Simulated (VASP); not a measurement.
# NbAu2 (P6/mmm) in VASP: notebook, part 6 of 7

VASP 6.6.1. Earlier steps stand in the parts before.

### 84 Equation of state, LDA, 17.19 Å³/atom

INCAR reads:

```
PREC = Accurate
ENCUT = 300
EDIFF = 1E-6
ISMEAR = 1
SIGMA = 0.1
LREAL = F
LASPH = T
NELM = 100
ALGO = Normal
ISIF = 2
LWAVE = F
LCHARG = F
ADDGRID = F
```

KPOINTS reads:

```
Automatic mesh
0
Gamma
  7 7 10
```

POSCAR reads:

```
NbAu2
1.0
    4.6556465330      0.0000000000      0.0000000000
   -2.3278232665      4.0319081685      0.0000000000
    0.0000000000      0.0000000000      2.7469324446
Au Nb
2 1
Direct
    0.6666666667      0.3333333333      0.5000000000
    0.3333333333      0.6666666667      0.5000000000
    0.0000000000      0.0000000000      0.0000000000
```

Potentials or basis: VASP PAW LDA potentials, release 64 (Au, Nb_sv).

The run is started by

```console
cat potpaw_LDA.64/Au/POTCAR potpaw_LDA.64/Nb_sv/POTCAR > POTCAR
mpirun -np 1 vasp_std > vasp.out
```

It took 9.8 s on 1 thread of Intel Xeon 6975P-C (Granite Rapids), shared host; peak memory 0.13 GiB.

The run converged, but some of its settings lie outside the range that counts as converged, so its numbers aren't taken as properties of the crystal.

Results:

- Free energy: -20.7582 eV
- Band gap on the k mesh: none (metal or under the smearing width)

Caveat: the cutoff is under 1.25 times the usual one of these potentials, so pressure, stress and relaxed cells hold a basis-set (Pulay) error.

### 85 Equation of state, LDA, 16.19 Å³/atom

Changes to INCAR since step 84:

```diff
@@ -1,3 +1,3 @@
 PREC = Accurate
-ENCUT = 300
+ENCUT = 500
 EDIFF = 1E-6
```

KPOINTS reads:

```
Automatic mesh
0
Gamma
  6 6 8
```

POSCAR reads:

```
NbAu2
1.0
    4.5634311595      0.0000000000      0.0000000000
   -2.2817155798      3.9520473125      0.0000000000
    0.0000000000      0.0000000000      2.6925233740
Au Nb
2 1
Direct
    0.6666666667      0.3333333333      0.5000000000
    0.3333333333      0.6666666667      0.5000000000
    0.0000000000      0.0000000000      0.0000000000
```

The run is started by

```console
cat potpaw_LDA.64/Au/POTCAR potpaw_LDA.64/Nb_sv/POTCAR > POTCAR
mpirun -np 1 vasp_std > vasp.out
```

Run time: 12 s. Hardware: 1 thread of Intel Xeon 6975P-C (Granite Rapids), shared host; peak memory 0.16 GiB.

These settings aren't checked as converged: the numbers below hold their error.

What came out:

| Quantity | Value |
| --- | --- |
| Free energy | -20.7158 eV |
| Pressure | 4.5 GPa |
| Band gap on the k mesh | none (metal or under the smearing width) |

### 86 Equation of state, LDA, 17.19 Å³/atom

INCAR is that of step 85.

KPOINTS is that of step 85.

POSCAR reads:

```
NbAu2
1.0
    4.6556465330      0.0000000000      0.0000000000
   -2.3278232665      4.0319081685      0.0000000000
    0.0000000000      0.0000000000      2.7469324446
Au Nb
2 1
Direct
    0.6666666667      0.3333333333      0.5000000000
    0.3333333333      0.6666666667      0.5000000000
    0.0000000000      0.0000000000      0.0000000000
```

The run is started by

```console
cat potpaw_LDA.64/Au/POTCAR potpaw_LDA.64/Nb_sv/POTCAR > POTCAR
mpirun -np 1 vasp_std > vasp.out
```

It took 13 s on 1 thread of Intel Xeon 6975P-C (Granite Rapids), shared host; peak memory 0.17 GiB.

The run converged, but some of its settings lie outside the range that counts as converged, so its numbers aren't taken as properties of the crystal.

Results:

```yaml
Free_energy: -20.6773 eV
Pressure: -8.1 GPa
Band_gap_on_the_k_mesh: none (metal or under the smearing width)
```

### 87 Equation of state, LDA, 16.19 Å³/atom

Changes to INCAR since step 86:

```diff
@@ -1,3 +1,3 @@
 PREC = Accurate
-ENCUT = 500
+ENCUT = 400
 EDIFF = 1E-6
```

KPOINTS reads:

```
Automatic mesh
0
Gamma
  7 7 10
```

POSCAR reads:

```
NbAu2
1.0
    4.5634311595      0.0000000000      0.0000000000
   -2.2817155798      3.9520473125      0.0000000000
    0.0000000000      0.0000000000      2.6925233740
Au Nb
2 1
Direct
    0.6666666667      0.3333333333      0.5000000000
    0.3333333333      0.6666666667      0.5000000000
    0.0000000000      0.0000000000      0.0000000000
```

Potentials or basis: VASP PAW LDA potentials, release 64 (Au, Nb_sv).

The run is started by

```console
cat potpaw_LDA.64/Au/POTCAR potpaw_LDA.64/Nb_sv/POTCAR > POTCAR
mpirun -np 1 vasp_std > vasp.out
```

Run time: 14 s. Hardware: 1 thread of Intel Xeon 6975P-C (Granite Rapids), shared host; peak memory 0.15 GiB.

The run converged, but some of its settings lie outside the range that counts as converged, so its numbers aren't taken as properties of the crystal.

Results:

- Free energy: -20.7784 eV
- Pressure: 4.2 GPa
- Band gap on the k mesh: none (metal or under the smearing width)

### 88 Equation of state, LDA, 17.19 Å³/atom

INCAR is that of step 87.

KPOINTS is that of step 87.

POSCAR reads:

```
NbAu2
1.0
    4.6556465330      0.0000000000      0.0000000000
   -2.3278232665      4.0319081685      0.0000000000
    0.0000000000      0.0000000000      2.7469324446
Au Nb
2 1
Direct
    0.6666666667      0.3333333333      0.5000000000
    0.3333333333      0.6666666667      0.5000000000
    0.0000000000      0.0000000000      0.0000000000
```

The run is started by

```console
cat potpaw_LDA.64/Au/POTCAR potpaw_LDA.64/Nb_sv/POTCAR > POTCAR
mpirun -np 1 vasp_std > vasp.out
```

Wall time 14 s (1 thread of Intel Xeon 6975P-C (Granite Rapids), shared host); peak memory 0.15 GiB.

The run converged, but some of its settings lie outside the range that counts as converged, so its numbers aren't taken as properties of the crystal.

What came out:

```yaml
Free_energy: -20.7376 eV
Pressure: -8.4 GPa
Band_gap_on_the_k_mesh: none (metal or under the smearing width)
```

### 89 Equation of state, LDA, 16.19 Å³/atom

Changes to INCAR since step 88:

```diff
@@ -4,3 +4,3 @@
 ISMEAR = 1
-SIGMA = 0.1
+SIGMA = 0.4
 LREAL = F
```

KPOINTS is that of step 88.

POSCAR reads:

```
NbAu2
1.0
    4.5634311595      0.0000000000      0.0000000000
   -2.2817155798      3.9520473125      0.0000000000
    0.0000000000      0.0000000000      2.6925233740
Au Nb
2 1
Direct
    0.6666666667      0.3333333333      0.5000000000
    0.3333333333      0.6666666667      0.5000000000
    0.0000000000      0.0000000000      0.0000000000
```

The run is started by

```console
cat potpaw_LDA.64/Au/POTCAR potpaw_LDA.64/Nb_sv/POTCAR > POTCAR
mpirun -np 1 vasp_std > vasp.out
```

Wall time 14 s (1 thread of Intel Xeon 6975P-C (Granite Rapids), shared host); peak memory 0.15 GiB.

These settings aren't checked as converged: the numbers below hold their error.

Results:

```yaml
Free_energy: -20.7780 eV
Pressure: 4.2 GPa
Band_gap_on_the_k_mesh: none (metal or under the smearing width)
```

### 90 Equation of state, LDA, 17.19 Å³/atom

INCAR is that of step 89.

KPOINTS is that of step 89.

POSCAR reads:

```
NbAu2
1.0
    4.6556465330      0.0000000000      0.0000000000
   -2.3278232665      4.0319081685      0.0000000000
    0.0000000000      0.0000000000      2.7469324446
Au Nb
2 1
Direct
    0.6666666667      0.3333333333      0.5000000000
    0.3333333333      0.6666666667      0.5000000000
    0.0000000000      0.0000000000      0.0000000000
```

Potentials or basis: VASP PAW LDA potentials, release 64 (Au, Nb_sv).

The run is started by

```console
cat potpaw_LDA.64/Au/POTCAR potpaw_LDA.64/Nb_sv/POTCAR > POTCAR
mpirun -np 1 vasp_std > vasp.out
```

It took 14 s on 1 thread of Intel Xeon 6975P-C (Granite Rapids), shared host; peak memory 0.15 GiB.

These settings aren't checked as converged: the numbers below hold their error.

Results:

```
Free energy            : -20.7361 eV
Pressure               : -8.5 GPa
Band gap on the k mesh : none (metal or under the smearing width)
```

### 91 Equation of state, LDA, 16.19 Å³/atom

Changes to INCAR since step 90:

```diff
@@ -4,3 +4,3 @@
 ISMEAR = 1
-SIGMA = 0.4
+SIGMA = 0.2
 LREAL = F
```

KPOINTS is that of step 90.

POSCAR reads:

```
NbAu2
1.0
    4.5634311595      0.0000000000      0.0000000000
   -2.2817155798      3.9520473125      0.0000000000
    0.0000000000      0.0000000000      2.6925233740
Au Nb
2 1
Direct
    0.6666666667      0.3333333333      0.5000000000
    0.3333333333      0.6666666667      0.5000000000
    0.0000000000      0.0000000000      0.0000000000
```

The run is started by

```console
cat potpaw_LDA.64/Au/POTCAR potpaw_LDA.64/Nb_sv/POTCAR > POTCAR
mpirun -np 1 vasp_std > vasp.out
```

Run time: 14 s. Hardware: 1 thread of Intel Xeon 6975P-C (Granite Rapids), shared host; peak memory 0.15 GiB.

The run converged, but some of its settings lie outside the range that counts as converged, so its numbers aren't taken as properties of the crystal.

Results:

```
Free energy            : -20.7800 eV
Pressure               : 4.2 GPa
Band gap on the k mesh : none (metal or under the smearing width)
```

### 92 Equation of state, LDA, 17.19 Å³/atom

INCAR is that of step 91.

KPOINTS is that of step 91.

POSCAR reads:

```
NbAu2
1.0
    4.6556465330      0.0000000000      0.0000000000
   -2.3278232665      4.0319081685      0.0000000000
    0.0000000000      0.0000000000      2.7469324446
Au Nb
2 1
Direct
    0.6666666667      0.3333333333      0.5000000000
    0.3333333333      0.6666666667      0.5000000000
    0.0000000000      0.0000000000      0.0000000000
```

The run is started by

```console
cat potpaw_LDA.64/Au/POTCAR potpaw_LDA.64/Nb_sv/POTCAR > POTCAR
mpirun -np 1 vasp_std > vasp.out
```

Run time: 14 s. Hardware: 1 thread of Intel Xeon 6975P-C (Granite Rapids), shared host; peak memory 0.15 GiB.

These settings aren't checked as converged: the numbers below hold their error.

Results:

| Property | Result |
| --- | --- |
| Free energy | -20.7393 eV |
| Pressure | -8.4 GPa |
| Band gap on the k mesh | none (metal or under the smearing width) |

### 93 Equation of state, LDA, 16.19 Å³/atom

Changes to INCAR since step 92:

```diff
@@ -4,3 +4,3 @@
 ISMEAR = 1
-SIGMA = 0.2
+SIGMA = 0.05
 LREAL = F
```

KPOINTS is that of step 92.

POSCAR reads:

```
NbAu2
1.0
    4.5634311595      0.0000000000      0.0000000000
   -2.2817155798      3.9520473125      0.0000000000
    0.0000000000      0.0000000000      2.6925233740
Au Nb
2 1
Direct
    0.6666666667      0.3333333333      0.5000000000
    0.3333333333      0.6666666667      0.5000000000
    0.0000000000      0.0000000000      0.0000000000
```

Potentials or basis: VASP PAW LDA potentials, release 64 (Au, Nb_sv).

The run is started by

```console
cat potpaw_LDA.64/Au/POTCAR potpaw_LDA.64/Nb_sv/POTCAR > POTCAR
mpirun -np 1 vasp_std > vasp.out
```

Run time: 14 s. Hardware: 1 thread of Intel Xeon 6975P-C (Granite Rapids), shared host; peak memory 0.15 GiB.

These settings aren't checked as converged: the numbers below hold their error.

Results:

- Free energy: -20.7776 eV
- Pressure: 4.2 GPa
- Band gap on the k mesh: none (metal or under the smearing width)

### 94 Equation of state, LDA, 17.19 Å³/atom

INCAR is that of step 93.

KPOINTS is that of step 93.

POSCAR reads:

```
NbAu2
1.0
    4.6556465330      0.0000000000      0.0000000000
   -2.3278232665      4.0319081685      0.0000000000
    0.0000000000      0.0000000000      2.7469324446
Au Nb
2 1
Direct
    0.6666666667      0.3333333333      0.5000000000
    0.3333333333      0.6666666667      0.5000000000
    0.0000000000      0.0000000000      0.0000000000
```

The run is started by

```console
cat potpaw_LDA.64/Au/POTCAR potpaw_LDA.64/Nb_sv/POTCAR > POTCAR
mpirun -np 1 vasp_std > vasp.out
```

It took 14 s on 1 thread of Intel Xeon 6975P-C (Granite Rapids), shared host; peak memory 0.15 GiB.

The run converged, but some of its settings lie outside the range that counts as converged, so its numbers aren't taken as properties of the crystal.

What came out:

* Free energy: -20.7366 eV
* Pressure: -8.4 GPa
* Band gap on the k mesh: none (metal or under the smearing width)

### 95 Equation of state, LDA, 16.19 Å³/atom

Changes to INCAR since step 94:

```diff
@@ -4,3 +4,3 @@
 ISMEAR = 1
-SIGMA = 0.05
+SIGMA = 0.02
 LREAL = F
```

KPOINTS is that of step 94.

POSCAR reads:

```
NbAu2
1.0
    4.5634311595      0.0000000000      0.0000000000
   -2.2817155798      3.9520473125      0.0000000000
    0.0000000000      0.0000000000      2.6925233740
Au Nb
2 1
Direct
    0.6666666667      0.3333333333      0.5000000000
    0.3333333333      0.6666666667      0.5000000000
    0.0000000000      0.0000000000      0.0000000000
```

The run is started by

```console
cat potpaw_LDA.64/Au/POTCAR potpaw_LDA.64/Nb_sv/POTCAR > POTCAR
mpirun -np 1 vasp_std > vasp.out
```

Run time: 13 s. Hardware: 1 thread of Intel Xeon 6975P-C (Granite Rapids), shared host; peak memory 0.15 GiB.

These settings aren't checked as converged: the numbers below hold their error.

What came out:

```yaml
Free_energy: -20.7774 eV
Pressure: 4.1 GPa
Band_gap_on_the_k_mesh: none (metal or under the smearing width)
```

### 96 Equation of state, LDA, 17.19 Å³/atom

INCAR is that of step 95.

KPOINTS is that of step 95.

POSCAR reads:

```
NbAu2
1.0
    4.6556465330      0.0000000000      0.0000000000
   -2.3278232665      4.0319081685      0.0000000000
    0.0000000000      0.0000000000      2.7469324446
Au Nb
2 1
Direct
    0.6666666667      0.3333333333      0.5000000000
    0.3333333333      0.6666666667      0.5000000000
    0.0000000000      0.0000000000      0.0000000000
```

Potentials or basis: VASP PAW LDA potentials, release 64 (Au, Nb_sv).

The run is started by

```console
cat potpaw_LDA.64/Au/POTCAR potpaw_LDA.64/Nb_sv/POTCAR > POTCAR
mpirun -np 1 vasp_std > vasp.out
```

Run time: 14 s. Hardware: 1 thread of Intel Xeon 6975P-C (Granite Rapids), shared host; peak memory 0.15 GiB.

These settings aren't checked as converged: the numbers below hold their error.

What came out:

- Free energy: -20.7363 eV
- Pressure: -8.3 GPa
- Band gap on the k mesh: none (metal or under the smearing width)

### 97 Equation of state, LDA, 16.19 Å³/atom

Changes to INCAR since step 96:

```diff
@@ -3,4 +3,4 @@
 EDIFF = 1E-6
-ISMEAR = 1
-SIGMA = 0.02
+ISMEAR = -5
+SIGMA = 0.1
 LREAL = F
```

KPOINTS is that of step 96.

POSCAR reads:

```
NbAu2
1.0
    4.5634311595      0.0000000000      0.0000000000
   -2.2817155798      3.9520473125      0.0000000000
    0.0000000000      0.0000000000      2.6925233740
Au Nb
2 1
Direct
    0.6666666667      0.3333333333      0.5000000000
    0.3333333333      0.6666666667      0.5000000000
    0.0000000000      0.0000000000      0.0000000000
```

The run is started by

```console
cat potpaw_LDA.64/Au/POTCAR potpaw_LDA.64/Nb_sv/POTCAR > POTCAR
mpirun -np 1 vasp_std > vasp.out
```

It took 14 s on 1 thread of Intel Xeon 6975P-C (Granite Rapids), shared host; peak memory 0.15 GiB.

The run converged, but some of its settings lie outside the range that counts as converged, so its numbers aren't taken as properties of the crystal.

What came out:

* Free energy: -20.7717 eV
* Pressure: 4.3 GPa
* Band gap on the k mesh: none (metal or under the smearing width)

Caveat: tetrahedron occupations give inexact forces and stress in metals.

### 98 Equation of state, LDA, 17.19 Å³/atom

INCAR is that of step 97.

KPOINTS is that of step 97.

POSCAR reads:

```
NbAu2
1.0
    4.6556465330      0.0000000000      0.0000000000
   -2.3278232665      4.0319081685      0.0000000000
    0.0000000000      0.0000000000      2.7469324446
Au Nb
2 1
Direct
    0.6666666667      0.3333333333      0.5000000000
    0.3333333333      0.6666666667      0.5000000000
    0.0000000000      0.0000000000      0.0000000000
```

The run is started by

```console
cat potpaw_LDA.64/Au/POTCAR potpaw_LDA.64/Nb_sv/POTCAR > POTCAR
mpirun -np 1 vasp_std > vasp.out
```

Wall time 14 s (1 thread of Intel Xeon 6975P-C (Granite Rapids), shared host); peak memory 0.15 GiB.

The run converged, but some of its settings lie outside the range that counts as converged, so its numbers aren't taken as properties of the crystal.

What came out:

- Free energy: -20.7309 eV
- Pressure: -8.3 GPa
- Band gap on the k mesh: none (metal or under the smearing width)

Caveat: tetrahedron occupations give inexact forces and stress in metals.

### 99 Equation of state, LDA, 16.19 Å³/atom

Changes to INCAR since step 98:

```diff
@@ -3,3 +3,3 @@
 EDIFF = 1E-6
-ISMEAR = -5
+ISMEAR = 0
 SIGMA = 0.1
```

KPOINTS is that of step 98.

POSCAR reads:

```
NbAu2
1.0
    4.5634311595      0.0000000000      0.0000000000
   -2.2817155798      3.9520473125      0.0000000000
    0.0000000000      0.0000000000      2.6925233740
Au Nb
2 1
Direct
    0.6666666667      0.3333333333      0.5000000000
    0.3333333333      0.6666666667      0.5000000000
    0.0000000000      0.0000000000      0.0000000000
```

Potentials or basis: VASP PAW LDA potentials, release 64 (Au, Nb_sv).

The run is started by

```console
cat potpaw_LDA.64/Au/POTCAR potpaw_LDA.64/Nb_sv/POTCAR > POTCAR
mpirun -np 1 vasp_std > vasp.out
```

It took 13 s on 1 thread of Intel Xeon 6975P-C (Granite Rapids), shared host; peak memory 0.15 GiB.

The run converged, but some of its settings lie outside the range that counts as converged, so its numbers aren't taken as properties of the crystal.

What came out:

```yaml
Free_energy: -20.7818 eV
Pressure: 4.2 GPa
Band_gap_on_the_k_mesh: none (metal or under the smearing width)
```

### 100 Equation of state, LDA, 17.19 Å³/atom

INCAR is that of step 99.

KPOINTS is that of step 99.

POSCAR reads:

```
NbAu2
1.0
    4.6556465330      0.0000000000      0.0000000000
   -2.3278232665      4.0319081685      0.0000000000
    0.0000000000      0.0000000000      2.7469324446
Au Nb
2 1
Direct
    0.6666666667      0.3333333333      0.5000000000
    0.3333333333      0.6666666667      0.5000000000
    0.0000000000      0.0000000000      0.0000000000
```

The run is started by

```console
cat potpaw_LDA.64/Au/POTCAR potpaw_LDA.64/Nb_sv/POTCAR > POTCAR
mpirun -np 1 vasp_std > vasp.out
```

Wall time 14 s (1 thread of Intel Xeon 6975P-C (Granite Rapids), shared host); peak memory 0.15 GiB.

These settings aren't checked as converged: the numbers below hold their error.

What came out:

| Property | Result |
| --- | --- |
| Free energy | -20.7411 eV |
| Pressure | -8.4 GPa |
| Band gap on the k mesh | none (metal or under the smearing width) |

### 101 Equation of state, LDA, 16.19 Å³/atom

Changes to INCAR since step 100:

```diff
@@ -3,3 +3,3 @@
 EDIFF = 1E-6
-ISMEAR = 0
+ISMEAR = -1
 SIGMA = 0.1
```

KPOINTS is that of step 100.

POSCAR reads:

```
NbAu2
1.0
    4.5634311595      0.0000000000      0.0000000000
   -2.2817155798      3.9520473125      0.0000000000
    0.0000000000      0.0000000000      2.6925233740
Au Nb
2 1
Direct
    0.6666666667      0.3333333333      0.5000000000
    0.3333333333      0.6666666667      0.5000000000
    0.0000000000      0.0000000000      0.0000000000
```

The run is started by

```console
cat potpaw_LDA.64/Au/POTCAR potpaw_LDA.64/Nb_sv/POTCAR > POTCAR
mpirun -np 1 vasp_std > vasp.out
```

Wall time 14 s (1 thread of Intel Xeon 6975P-C (Granite Rapids), shared host); peak memory 0.15 GiB.

These settings aren't checked as converged: the numbers below hold their error.

What came out:

- Free energy: -20.7950 eV
- Pressure: 4.2 GPa
- Band gap on the k mesh: none (metal or under the smearing width)

### 102 Equation of state, LDA, 17.19 Å³/atom

INCAR is that of step 101.

KPOINTS is that of step 101.

POSCAR reads:

```
NbAu2
1.0
    4.6556465330      0.0000000000      0.0000000000
   -2.3278232665      4.0319081685      0.0000000000
    0.0000000000      0.0000000000      2.7469324446
Au Nb
2 1
Direct
    0.6666666667      0.3333333333      0.5000000000
    0.3333333333      0.6666666667      0.5000000000
    0.0000000000      0.0000000000      0.0000000000
```

Potentials or basis: VASP PAW LDA potentials, release 64 (Au, Nb_sv).

The run is started by

```console
cat potpaw_LDA.64/Au/POTCAR potpaw_LDA.64/Nb_sv/POTCAR > POTCAR
mpirun -np 1 vasp_std > vasp.out
```

It took 14 s on 1 thread of Intel Xeon 6975P-C (Granite Rapids), shared host; peak memory 0.15 GiB.

The run converged, but some of its settings lie outside the range that counts as converged, so its numbers aren't taken as properties of the crystal.

Results:

```yaml
Free_energy: -20.7550 eV
Pressure: -8.3 GPa
Band_gap_on_the_k_mesh: none (metal or under the smearing width)
```

(Continued in part 7 of 7.)
